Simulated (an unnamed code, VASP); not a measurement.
# Co (Cobalt): VASP beside the unnamed code, part 2 of 2

Aim: how closely do two programs agree when they are given the same cell, functional and k mesh? The cell is taken from a series of runs on this material, whose earlier steps may have relaxed, scaled, displaced or heated it; both programs get it as it stands.

VASP 6.6.1 and the unnamed code.

So far: The structure; the unnamed code: relaxation of cell and atoms, PBEsol.

### Step 3. VASP: relaxation of cell and atoms, PBEsol

Level of this step: PBEsol, spin-polarised from a ferromagnetic start; plane waves and PAW (Co) (VASP).

The same cell, functional, mesh and smearing now go to VASP, with its own data sets.

Lines of VASP's logs that name or quote its potential files are left out.

The input, INCAR:

```
SYSTEM = Co
PREC = Accurate
ENCUT = 600
EDIFF = 1E-07
NELM = 200
ISMEAR = 0
SIGMA = 0.15
LREAL = .FALSE.
ALGO = Normal
GGA = PS
NBANDS = 18
ISPIN = 2
MAGMOM = 1.64 1.64
LASPH = .TRUE.
LMAXMIX = 4
LORBIT = 11
LWAVE = .FALSE.
LCHARG = .FALSE.
ISIF = 3
IBRION = 2
NSW = 80
EDIFFG = -0.005
GGA_COMPAT = .FALSE.
NELMIN = 4
KPAR = 2
```

The input, POSCAR:

```
Co
1.0
    2.4567290000      0.0000000000      0.0000000000
   -1.2283640000      2.1275890000      0.0000000000
    0.0000000000      0.0000000000      3.9673980000
Co
2
Direct
    0.3333332969      0.6666665310      0.2500000000
    0.6666666303      0.3333331976      0.7500000000
```

The input, KPOINTS:

```
Automatic mesh
0
Gamma
24 24 12
0 0 0
```

The projector-augmented-wave data sets are Co (PBE family, release 64).

Launch:

```bash
> mpirun -np 2 vasp_std
```

Numbers of over 12 decimals in the logs are rounded to 6 here.

The program printed:

```text
[banner, memory and clock lines left out]
running    2 mpi-ranks, on    1 nodes
 distrk:  each k-point on    1 cores,    2 groups
 distr:  one band on    1 cores,    1 groups

 POSCAR found type information on POSCAR Co
 POSCAR found :  1 types and       2 ions
|                                                                             |
|               ----> ADVICE to this user running VASP <----                  |
|                                                                             |
|     You enforced a specific xc type in the INCAR file but a different       |
|     [... a line on the potential file left out ...]
|     I HOPE YOU KNOW WHAT YOU ARE DOING!                                     |
|                                                                             |

 LDA part: xc-table for (Slater+PW92), standard interpolation
 POSCAR, INCAR and KPOINTS ok, starting setup
 FFT: planning ... GRIDC
 FFT: planning ... GRID_SOFT
 FFT: planning ... GRID
 WAVECAR not read
 entering main loop
       N       E                     dE             d eps       ncg     rms          rms(c)
DAV:   1     0.862065288353E+02    0.86207E+02   -0.88980E+03 32088   0.149E+03
DAV:   2    -0.142773096214E+02   -0.10048E+03   -0.91227E+02 30842   0.241E+02
DAV:   3    -0.179786094495E+02   -0.37013E+01   -0.35682E+01 33814   0.593E+01
DAV:   4    -0.180347982290E+02   -0.56189E-01   -0.56151E-01 38752   0.617E+00
DAV:   5    -0.180361798144E+02   -0.13816E-02   -0.13815E-02 34976   0.898E-01    0.164E+01
DAV:   6    -0.159147720234E+02    0.21214E+01   -0.99501E+00 32666   0.670E+01    0.729E+00
DAV:   7    -0.155212588319E+02    0.39351E+00   -0.14824E+00 35894   0.238E+01    0.392E+00
DAV:   8    -0.154993774602E+02    0.21881E-01   -0.16952E-02 41274   0.134E+00    0.192E+00
DAV:   9    -0.154822115043E+02    0.17166E-01   -0.28084E-03 49972   0.958E-01    0.639E-01
DAV:  10    -0.154821176752E+02    0.93829E-04   -0.72323E-04 42458   0.395E-01    0.213E-01
DAV:  11    -0.154820288065E+02    0.88869E-04   -0.72828E-05 42164   0.134E-01    0.336E-02
DAV:  12    -0.154820217273E+02    0.70792E-05   -0.76668E-06 32788   0.218E-02    0.188E-02
DAV:  13    -0.154820195488E+02    0.21785E-05   -0.27265E-06 45726   0.222E-02    0.117E-02
DAV:  14    -0.154820194393E+02    0.10950E-06   -0.34228E-07 36868   0.671E-03    0.257E-03
DAV:  15    -0.154820191402E+02    0.29916E-06   -0.27602E-08 16470   0.303E-03    0.166E-03
DAV:  16    -0.154820192152E+02   -0.75039E-07   -0.75684E-09 16098   0.147E-03
   1 F= -.15482019E+02 E0= -.15472345E+02  d E =-.154820E+02  mag=     3.1336
 curvature:   0.00 expect dE= 0.000E+00 dE for cont linesearch  0.000E+00
 trial: gam= 0.00000 g(F)=  0.191E-44 g(S)=  0.976E-03 ort = 0.000E+00 (trialstep = 0.100E+01)
 search vector abs. value=  0.976E-03
 bond charge predicted
       N       E                     dE             d eps       ncg     rms          rms(c)
DAV:   1    -0.154969965655E+02   -0.14977E-01   -0.13276E-01 32428   0.660E+00    0.100E+00
DAV:   2    -0.154848123800E+02    0.12184E-01   -0.44345E-02 32866   0.453E+00    0.608E-01
DAV:   3    -0.154823149358E+02    0.24974E-02   -0.51332E-03 32826   0.147E+00    0.271E-01
DAV:   4    -0.154820996705E+02    0.21527E-03   -0.91866E-05 36586   0.109E-01    0.954E-02
DAV:   5    -0.154819095077E+02    0.19016E-03   -0.37965E-05 47236   0.789E-02    0.154E-02
DAV:   6    -0.154819099055E+02   -0.39789E-06   -0.41417E-06 34334   0.195E-02    0.678E-03
DAV:   7    -0.154819097073E+02    0.19823E-06   -0.34484E-07 34440   0.703E-03    0.262E-03
DAV:   8    -0.154819093935E+02    0.31383E-06   -0.15033E-08 16104   0.137E-03    0.333E-04
DAV:   9    -0.154819094001E+02   -0.66627E-08   -0.20694E-09 15836   0.419E-04
   2 F= -.15481909E+02 E0= -.15472360E+02  d E =0.109815E-03  mag=     3.1187
 trial-energy change:    0.000110  1 .order    0.000124   -0.000976    0.001225
 step:   0.4533(harm=  0.4435)  dis= 0.00000  next Energy=   -15.482242 (dE=-0.223E-03)
 bond charge predicted
       N       E                     dE             d eps       ncg     rms          rms(c)
DAV:   1    -0.154867693919E+02   -0.48600E-02   -0.39911E-02 32378   0.364E+00    0.544E-01
DAV:   2    -0.154831324098E+02    0.36370E-02   -0.13531E-02 32896   0.248E+00    0.332E-01
DAV:   3    -0.154823689408E+02    0.76347E-03   -0.15491E-03 32766   0.811E-01    0.148E-01
DAV:   4    -0.154823024181E+02    0.66523E-04   -0.28716E-05 36418   0.604E-02    0.530E-02
DAV:   5    -0.154822414160E+02    0.61002E-04   -0.12064E-05 47188   0.440E-02    0.816E-03
DAV:   6    -0.154822423563E+02   -0.94032E-06   -0.11022E-06 35270   0.980E-03    0.330E-03
DAV:   7    -0.154822424748E+02   -0.11849E-06   -0.10237E-07 21126   0.408E-03    0.145E-03
DAV:   8    -0.154822426488E+02   -0.17397E-06   -0.83869E-09 15812   0.893E-04    0.213E-04
DAV:   9    -0.154822426572E+02   -0.83583E-08   -0.13219E-09 15658   0.393E-04
   3 F= -.15482243E+02 E0= -.15472622E+02  d E =-.223442E-03  mag=     3.1268
 curvature:  -0.22 expect dE=-0.757E-07 dE for cont linesearch -0.624E-07
 trial: gam= 0.00000 g(F)=  0.195E-43 g(S)=  0.341E-06 ort =-0.166E-04 (trialstep = 0.891E+00)
 search vector abs. value=  0.342E-06
 reached required accuracy - stopping structural energy minimisation
```

Parts of OUTCAR (step 3):

```text
ion  position               nearest neighbor table
   1  0.333  0.667  0.250-   2 2.44   2 2.44   2 2.44   2 2.44   2 2.44   2 2.44
   2  0.667  0.333  0.750-   1 2.44   1 2.44   1 2.44   1 2.44   1 2.44   1 2.44

  LATTYP: Found a hexagonal cell.
 ALAT       =     2.4567290000
 C/A-ratio  =     1.6149107207

 Subroutine GETGRP returns: Found 24 space group operations
 (whereof 12 operations were pure point group operations)

The static configuration has the point symmetry D_3d.
 The point group associated with its full space group is D_6h.

 Found    427 irreducible k-points:

   k-points           NKPTS =    427   k-points in BZ     NKDIM =    427   number of bands    NBANDS=     18

   dimension x,y,z NGX =    20 NGY =   20 NGZ =   32
   dimension x,y,z NGXF=    40 NGYF=   40 NGZF=   64

   ENCUT  =  600.0 eV  44.10 Ry    6.64 a.u.   4.91  4.91  7.92*2*pi/ulx,y,z

   NELECT =      18.0000    total number of electrons

 k-points in reciprocal lattice and weights: Automatic mesh
   0.00000000  0.00000000  0.00000000       0.000
   0.04166667 -0.00000000  0.00000000       0.001
   0.08333333 -0.00000000  0.00000000       0.001
   0.12500000  0.00000000  0.00000000       0.001
   0.16666667 -0.00000000  0.00000000       0.001
   0.20833333 -0.00000000  0.00000000       0.001
   0.25000000  0.00000000  0.00000000       0.001
   0.29166667 -0.00000000  0.00000000       0.001
   0.33333333  0.00000000  0.00000000       0.001
[...]
0.33333333  0.29166667  0.50000000       0.002
   0.33333333  0.33333333  0.50000000       0.000

 average (electrostatic) potential at core
       1 -77.4962       2 -77.4962

 E-fermi :  10.7714

 spin component 1
 k-point     1 :       0.0000    0.0000    0.0000
  band No.  band energies     occupation
    ...
      8       8.8649      1.00000
      9       8.8649      1.00000
     10      10.0650      1.00000
     11      10.0650      1.00000
     12      10.6347      0.90123
     13      17.5893      0.00000
     14      33.0987      0.00000
     15      36.1365      0.00000
     16      36.1365      0.00000
     17      36.3586      0.00000
    ...

 k-point     2 :       0.0417   -0.0000    0.0000
  band No.  band energies     occupation
    ...
      7       8.5181      1.00000
      8       8.8328      1.00000
      9       8.8446      1.00000
     10       9.6607      1.00000
     11      10.0740      1.00000
     12      11.1122      0.00066
     13      17.5983      0.00000
     14      32.7186      0.00000
     15      34.7640      0.00000
     16      35.2237      0.00000
    ...

 k-point     3 :       0.0833   -0.0000    0.0000
  band No.  band energies     occupation
    ...
      7       8.5990      1.00000
      8       8.6938      1.00000
      9       8.7874      1.00000
     10       9.1882      1.00000
     11      10.0983      1.00000
     12      11.8477      0.00000
     13      17.6270      0.00000
     14      31.4016      0.00000
     15      33.7942      0.00000
     16      33.9264      0.00000
    ...

 k-point     4 :       0.1250    0.0000    0.0000
  band No.  band energies     occupation
    ...
      7       8.5134      1.00000
      8       8.7014      1.00000
      9       8.7294      1.00000
     10       8.9394      1.00000
     11      10.1321      1.00000
     12      12.6549      0.00000
     13      17.6793      0.00000
     14      29.5490      0.00000
     15      32.6554      0.00000
     16      33.2680      0.00000
    ...

 k-point     5 :       0.1667   -0.0000    0.0000
  band No.  band energies     occupation
    ...
      7       8.6161      1.00000
      8       8.6734      1.00000
      9       8.8115      1.00000
     10       8.9027      1.00000
     11      10.1692      1.00000
     12      13.5168      0.00000
     13      17.7610      0.00000
     14      27.5985      0.00000
     15      31.4495      0.00000
     16      32.8212      0.00000
    ...

 k-point     6 :       0.2083   -0.0000    0.0000
  band No.  band energies     occupation
    ...
      7       8.7034      1.00000
      8       8.8540      1.00000
      9       8.8777      1.00000
     10       9.1099      1.00000
     11      10.2049      1.00000
     12      14.4274      0.00000
     13      17.8763      0.00000
     14      25.6758      0.00000
     15      30.3245      0.00000
     16      32.3178      0.00000
    ...

  Total        0.0013700      0.0013700      0.0032253      0.0000000     -0.0000000      0.0000000
  in kB        0.1062523      0.1062522      0.2501421      0.0000000     -0.0000000      0.0000000
  external PRESSURE =       0.1542156 kB  Pullay stress =       0.0000000 kB

  energy-cutoff  :      600.00
  volume of cell :       20.66
      direct lattice vectors                 reciprocal lattice vectors
     2.453569190 -0.000000001  0.000000000     0.407569513  0.235310352 -0.000000000
    -1.226784096  2.124852527  0.000000000     0.000000000  0.470620896 -0.000000000
     0.000000000  0.000000000  3.962490034    -0.000000000 -0.000000000  0.252366565

 POSITION                                       TOTAL-FORCE (eV/Angst)
 -----------------------------------------------------------------------------------
      0.00000      1.41657      0.99062         0.000000      0.000000      0.000000
      1.22678      0.70828      2.97187        -0.000000     -0.000000      0.000000
 -----------------------------------------------------------------------------------
    total drift:                                0.000006     -0.000018     -0.000002

  FREE ENERGIE OF THE ION-ELECTRON SYSTEM (eV)
  ---------------------------------------------------
  free  energy   TOTEN  =       -15.4822426572 eV

  energy  without entropy=      -15.4630016684  energy(sigma->0) =      -15.47262216

 reached required accuracy - stopping structural energy minimisation

 total charge
# of ion       s       p       d       tot
------------------------------------------
    1        0.510   0.569   7.293   8.372
    2        0.510   0.569   7.293   8.372
--------------------------------------------------
tot          1.020   1.137  14.587  16.744

 magnetization (x)
# of ion       s       p       d       tot
------------------------------------------
    1       -0.015  -0.052   1.637   1.570
    2       -0.015  -0.052   1.637   1.570
--------------------------------------------------
tot         -0.030  -0.103   3.273   3.139

[... 6 further parts left out ...]
```

CONTCAR:

```
Co
   1.00000000000000
     2.4535691898126619   -0.0000000007425795    0.0000000000000000
    -1.2267840961925163    2.1248525272723384    0.0000000000000000
     0.0000000000000000    0.0000000000000000    3.9624900340845604
  Co
     2
Direct
     0.3333332969000011    0.6666665309999971    0.2500000000000000
     0.6666666303000000    0.3333331975999982    0.7500000000000000
```

The magnetic state follows from one typed start and may not be the lowest. The run keeps the 24 symmetry operations of its start, so it cannot find a distortion of lower symmetry.

### Step 4. Comparison

Known differences besides the potentials themselves: VASP starts from the moments at which the unnamed code ended; the data sets hold 34 valence electrons in the unnamed code (on its PAW soft_1 files) and 18 in VASP; the cutoff is 420 eV in the unnamed code and 600 eV in VASP; the unnamed code makes its cores anew for this functional, VASP keeps those of its PBE data sets; the unnamed code adds a Pulay correction to the stress that steers its cell, VASP none; site moments are counted in spheres of each program's own size. Total energies have different zeros and are not compared.

Both answers:

```tsv
quantity	unnamed code	VASP	difference
volume (Å³)	20.74	20.66	+0.40 %
edge a after relaxation, in the typed setting (Å)	2.457	2.454	+0.12 %
edge c after relaxation, in the typed setting (Å)	3.969	3.962	+0.16 %
total moment (μB)	3.15	3.13	+0.02
moment on Co1 (μB)	1.64	1.57	+0.07
moment on Co2 (μB)	1.64	1.57	+0.07
```

### Step 5. Summary of results

| Property | Result |
| --- | --- |
| difference in volume (relaxation of cell and atoms, PBEsol) | 0.40 % |

In words: The difference in volume is 0.40 % (relaxation of cell and atoms, PBEsol), within the 1.2 % picked in this series as the mark of a large difference, as far as the stopping tolerances let one tell. The data sets hold unlike numbers of valence electrons (34 in the unnamed code and 18 in VASP), so part of the differences may come from the potentials. Such differences can come from data sets, numerical settings and the points named under the comparisons, not from the functional's error against experiment.

[Lines on the potential files, build, host, timing and source positions are cut from VASP's logs without a mark.]

[Logs are printed without paths, hosts, clocks, repeated set-up lines and the standing remarks that a program may print on its own settings, such as how far it seeks lower states.]

[Hosts, paths, dates, database ids (printed as entryN), source tags and the programs' standing remarks are cut or masked in the printed files.]

[VASP runs that did not converge can be left out without a line of their own.]
